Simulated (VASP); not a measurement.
# CaAl2Ge2 (P-3m1) in VASP: a series of runs, part 2 of 2

VASP 6.6.1. Earlier steps stand in the parts before.

## (3) Single point, PBEsol (19.24 Å³/atom)

This run uses another cell than the first one, of 19.24 Å³/atom.

INCAR reads:

```
SYSTEM = CaAl2Ge2
  PREC = Accurate
  ENCUT = 520
  EDIFF = 1E-6
  ISMEAR = 0
  SIGMA = 0.1
  LREAL = .FALSE.
  LASPH = .TRUE.
  NELM = 80
  ALGO = Fast
  ISIF = 2
  LWAVE = .FALSE.
  LCHARG = .FALSE.
  GGA = PS
  NBANDS = 30
```

KPOINTS reads:

```
regular mesh
0
G
  12 12 6
  0 0 0
```

POSCAR reads:

```
CaAl2Ge2
1.0
    4.0591596200      0.0000000000      0.0000000000
   -2.0295798100      3.5153353489      0.0000000000
    0.0000000000      0.0000000000      6.7403767526
Ca Al Ge
1 2 2
Direct
    0.0000000000      0.0000000000      0.0000000000
    0.3333333333      0.6666666667      0.6310952025
    0.6666666667      0.3333333333      0.3689047975
    0.3333333333      0.6666666667      0.2501186132
    0.6666666667      0.3333333333      0.7498813868
```

Potentials or basis: VASP PAW PBE potentials, release 64 (Ca_sv, Al, Ge_d).

Launch:

```console
cat potpaw_PBE.64/Ca_sv/POTCAR potpaw_PBE.64/Al/POTCAR potpaw_PBE.64/Ge_d/POTCAR > POTCAR
mpirun -np 1 vasp_std > vasp.out
```

OUTCAR:

```text
SYSTEM = CaAl2Ge2
   PREC = Accurate
   ENCUT = 520
   EDIFF = 1E-6
   ISMEAR = 0
   LREAL = .FALSE.
   LASPH = .TRUE.
   NELM = 80
   ISIF = 2
   GGA = PS

 ion  position               nearest neighbor table
   1  0.000  0.000  0.000-   4 2.89   5 2.89   4 2.89   5 2.89   5 2.89   4 2.89
   2  0.333  0.667  0.631-   5 2.48   5 2.48   5 2.48   4 2.57   3 2.94   3 2.94   3 2.94
   3  0.667  0.333  0.369-   4 2.48   4 2.48   4 2.48   5 2.57   2 2.94   2 2.94   2 2.94
   4  0.333  0.667  0.250-   3 2.48   3 2.48   3 2.48   2 2.57   1 2.89   1 2.89   1 2.89
   5  0.667  0.333  0.750-   2 2.48   2 2.48   2 2.48   3 2.57   1 2.89   1 2.89   1 2.89

  LATTYP: Found a hexagonal cell.
 ALAT       =     4.0591596200
 C/A-ratio  =     1.6605350328

  Lattice vectors:

 A1 = (   4.0591596200,   0.0000000000,   0.0000000000)
 A2 = (  -2.0295798100,   3.5153353489,   0.0000000000)
 A3 = (   0.0000000000,   0.0000000000,   6.7403767526)

Analysis of symmetry for initial positions (statically):
=====================================================================
 Subroutine PRICEL returns:
 Original cell was already a primitive cell.

 Routine SETGRP: Setting up the symmetry group for a
 hexagonal supercell.

 Subroutine GETGRP returns: Found 12 space group operations
 (whereof 12 operations were pure point group operations)
 out of a pool of 24 trial point group operations.

The static configuration has the point symmetry D_3d.

Analysis of symmetry for dynamics (positions and initial velocities):
=====================================================================
 Subroutine PRICEL returns:
 Original cell was already a primitive cell.

 Routine SETGRP: Setting up the symmetry group for a
 hexagonal supercell.

 Subroutine GETGRP returns: Found 12 space group operations
 (whereof 12 operations were pure point group operations)
 out of a pool of 24 trial point group operations.

The dynamic configuration has the point symmetry D_3d.

 Subroutine INISYM returns: Found 12 space group operations
 (whereof 12 operations are pure point group operations),
 and found     1 'primitive' translations

----------------------------------------------------------------------------------------

                                     Primitive cell

  volume of cell :      96.1805

  direct lattice vectors                    reciprocal lattice vectors
     4.059159620  0.000000000  0.000000000     0.246356412  0.142233941  0.000000000
    -2.029579810  3.515335349  0.000000000     0.000000000  0.284467882  0.000000000
     0.000000000  0.000000000  6.740376753     0.000000000  0.000000000  0.148359660

  length of vectors
     4.059159620  4.059159620  6.740376753     0.284467882  0.284467882  0.148359660

  position of ions in fractional coordinates (direct lattice)
     0.000000000  0.000000000  0.000000000
     0.333333333  0.666666667  0.631095202
     0.666666667  0.333333333  0.368904798
     0.333333333  0.666666667  0.250118613
     0.666666667  0.333333333  0.749881387

  ion indices of the primitive-cell ions
   primitive index   ion index
                 1           1
                 2           2
                 3           3
                 4           4
                 5           5

----------------------------------------------------------------------------------------

 KPOINTS: regular mesh

Automatic generation of k-mesh.
 Grid dimensions read from file:
 generate k-points for:   12   12    6

 Generating k-lattice:

  Cartesian coordinates                     Fractional coordinates (reciprocal lattice)
     0.020529701  0.011852828  0.000000000     0.083333333 -0.000000000  0.000000000
     0.000000000  0.023705657  0.000000000     0.000000000  0.083333333  0.000000000
     0.000000000  0.000000000  0.024726610     0.000000000  0.000000000  0.166666667

  Length of vectors
     0.023705657  0.023705657  0.024726610

  Shift w.r.t. Gamma in fractional coordinates (k-lattice)
     0.000000000  0.000000000  0.000000000

 Subroutine IBZKPT returns following result:
 ===========================================

 Found    100 irreducible k-points:

 Following reciprocal coordinates:
            Coordinates               Weight
  0.000000  0.000000  0.000000      1.000000
  0.083333  0.000000  0.000000      6.000000
  0.166667 -0.000000  0.000000      6.000000
  0.250000  0.000000  0.000000      6.000000
  0.333333  0.000000  0.000000      6.000000
  0.416667  0.000000  0.000000      6.000000
[... 16 lines left out ...]
  0.166667 -0.000000  0.166667      6.000000
  0.000000  0.166667  0.166667      6.000000
 [... further k-points ...]
   k-points           NKPTS =    100   k-points in BZ     NKDIM =    100   number of bands    NBANDS=     30
   number of dos      NEDOS =    301   number of ions     NIONS =      5
   total plane-waves  NPLWV =  45000
   dimension x,y,z NGX =    30 NGY =   30 NGZ =   50
   dimension x,y,z NGXF=    60 NGYF=   60 NGZF=  100
   ions per type =               1   2   2
   NGX,Y,Z   is equivalent  to a cutoff of  12.29, 12.29, 12.33 a.u.
   NGXF,Y,Z  is equivalent  to a cutoff of  24.57, 24.57, 24.66 a.u.
 SYSTEM =  CaAl2Ge2
   PREC   = accura    normal or accurate (medium, high low for compatibility)
   ISTART =      0    job   : 0-new  1-cont  2-samecut
   ICHARG =      2    charge: 1-file 2-atom 10-const
   ISPIN  =      1    spin polarized calculation?
   LNONCOLLINEAR =      F non collinear calculations
   LSORBIT =      F    spin-orbit coupling
   LASPH  =      T    aspherical Exc in radial PAW
   ENCUT  =  520.0 eV  38.22 Ry    6.18 a.u.   7.55  7.55 12.53*2*pi/ulx,y,z
   NELM   =     80;   NELMIN=  2; NELMDL= -5     # of ELM steps
   EDIFF  = 0.1E-05   stopping-criterion for ELM
   LREAL  =      F    real-space projection
   EDIFFG = 0.1E-04   stopping-criterion for IOM
   NSW    =      0    number of steps for IOM
   IBRION =     -1    ionic relax: 0-MD 1-quasi-New 2-CG
   NFREE  =      0    steps in history (QN), initial steepest desc. (CG)
   ISIF   =      2    stress and relaxation
   ISYM   =      2    0-nonsym 1-usesym 2-fastsym
   POTIM  = 0.5000    time-step for ionic-motion
   TEBEG  =    0.0;   TEEND  =   0.0 temperature during run
   PSTRESS=    0.0 pullay stress
   NELECT =      44.0000    total number of electrons
   NUPDOWN=      -1.0000    fix difference up-down
   EMIN   =  10.00;   EMAX   =-10.00  energy-range for DOS
   EFERMI =   0.00;   METHOD = LEGACY
   ISMEAR =     0;   SIGMA  =   0.10  broadening in eV -4-tet -1-fermi 0-gaus
   EFERMI_NEDOS =   21; number of points for ismear=-14 and -15
   IALGO  =     68    algorithm
   IMIX   =      4    mixing-type and parameters
     AMIX     =   0.40;   BMIX     =  1.00
     AMIX_MAG =   1.60;   BMIX_MAG =  1.00
  volume/ion in A,a.u.               =      19.24       129.81
  Fermi-wavevector in a.u.,A,eV,Ry     =   1.261431  2.383758 21.649688  1.591207
  Thomas-Fermi vector in A             =   2.394890
   LORBIT       =      0    0 simple, 1 ext, 2 COOP (PROOUT), +10 PAW based schemes
   GGA     = PS    functional components
   LHFCALC =     F    Hartree Fock is set to
   AEXX    =    0.0000 exact exchange contribution
   IVDW    =     0    specifies the selected vdW correction
   LEPSILON=     F    determine dielectric tensor
   LRPA    =     F    only Hartree local field effects (RPA)
 non-spin polarized calculation
 RMM-DIIS sequential band-by-band and
 Gauss-broadening in eV      SIGMA  =   0.10
  energy-cutoff  :      520.00
  volume of cell :       96.18
 maximum number of plane-waves:      2615
   NGX = 15   NGY = 15   NGZ = 25

 number of electron      43.9999973 magnetization

 Free energy of the ion-electron system (eV)
  ---------------------------------------------------
  ext. energy  EPLUGINS =         0.00000000
  ---------------------------------------------------
  free energy    TOTEN  =       -22.04501549 eV

  energy without entropy =      -22.04327641  energy(sigma->0) =      -22.04414595

 E-fermi :   6.1495     XC(G=0): -10.3754

 val. band max:        6.0775768400   @ k =   0.0000   0.4167   0.1667
 cond. band min:       6.1535214568   @ k =   0.5000   0.0000   0.3333
 fundamental gap:      0.0759446168
 Fermi energy:         6.1494719647

 k-point     1 :       0.0000    0.0000    0.0000
  band No.  band energies     occupation
      1     -34.1891      2.00000
      2     -17.7821      2.00000
      3     -17.7821      2.00000
      4     -17.7765      2.00000
      5     -17.7765      2.00000
      6     -17.7688      2.00000
[... 781 lines left out ...]
     29      10.0168      0.00000
     30      10.9855      0.00000

 [... further k-points ...]
[... 5 lines left out ...]
  --------------------------------------------------------------------------------------
  -------------------------------------------------------------------------------------
  Total        4.2368171      4.2368171      4.2175926     -0.0000000      0.0000000      0.0000000
  in kB       70.5770069     70.5770069     70.2567640     -0.0000000      0.0000000      0.0000000
  external PRESSURE =      70.4702593 kB  Pullay stress =       0.0000000 kB

 VOLUME and BASIS-vectors are now :
 -----------------------------------------------------------------------------
  energy-cutoff  :      520.00
  volume of cell :       96.18
      direct lattice vectors                 reciprocal lattice vectors
     4.059159620  0.000000000  0.000000000     0.246356412  0.142233941  0.000000000
    -2.029579810  3.515335349  0.000000000     0.000000000  0.284467882  0.000000000
     0.000000000  0.000000000  6.740376753     0.000000000  0.000000000  0.148359660

 POSITION                                       TOTAL-FORCE (eV/Angst)
 -----------------------------------------------------------------------------------
      0.00000      0.00000      0.00000        -0.000000      0.000000      0.000000
     -0.00000      2.34356      4.25382        -0.000000      0.000000     -0.008203
      2.02958      1.17178      2.48656         0.000000      0.000000      0.008203
     -0.00000      2.34356      1.68589        -0.000000     -0.000000      0.015895
      2.02958      1.17178      5.05448         0.000000      0.000000     -0.015895
 -----------------------------------------------------------------------------------
    total drift:                                0.000000     -0.000000      0.000000

  FREE ENERGIE OF THE ION-ELECTRON SYSTEM (eV)
  ---------------------------------------------------
  free  energy   TOTEN  =       -22.0450154886 eV

  energy  without entropy=      -22.0432764075  energy(sigma->0) =      -22.04414595
```

Run time: 11 min. Hardware: 1 thread of Intel Xeon Platinum 8259CL at 2.50GHz (Skylake/Cascade Lake), shared host; peak memory 0.4 GiB.

Results:

```yaml
Free_energy: -22.0450 eV
Pressure: 7.0 GPa
Largest_force: 0.016 eV/Å
Band_gap_on_the_k_mesh: zero (bands 22 and 23 overlap by 0.61 eV)
```

Forces in eV/Å, atoms in the order of the input:
```
Ca   0.000  0.000  0.000
Al   0.000  0.000 -0.008
Al   0.000  0.000  0.008
Ge   0.000  0.000  0.016
Ge   0.000  0.000 -0.016
```

Levels at points of the mesh, in eV from the Fermi level:
```
           k point  band 20  band 21  band 22  band 23  band 24  band 25
(0.00, 0.00, 0.00)     0.28     0.37     0.37     1.03     1.72     2.28
(0.50, 0.00, 0.00)    -2.62    -2.50    -1.41    -0.24     2.53     2.71
(0.00, 0.00, 0.50)    -1.02    -0.68    -0.68     0.81     1.94     1.94
(0.50, 0.00, 0.50)    -2.57    -1.12    -1.05     0.44     0.48     1.66
```

Caveat: the cell stands under pressure; the PAW data sets were made with another functional, which shifts forces and pressure a little.
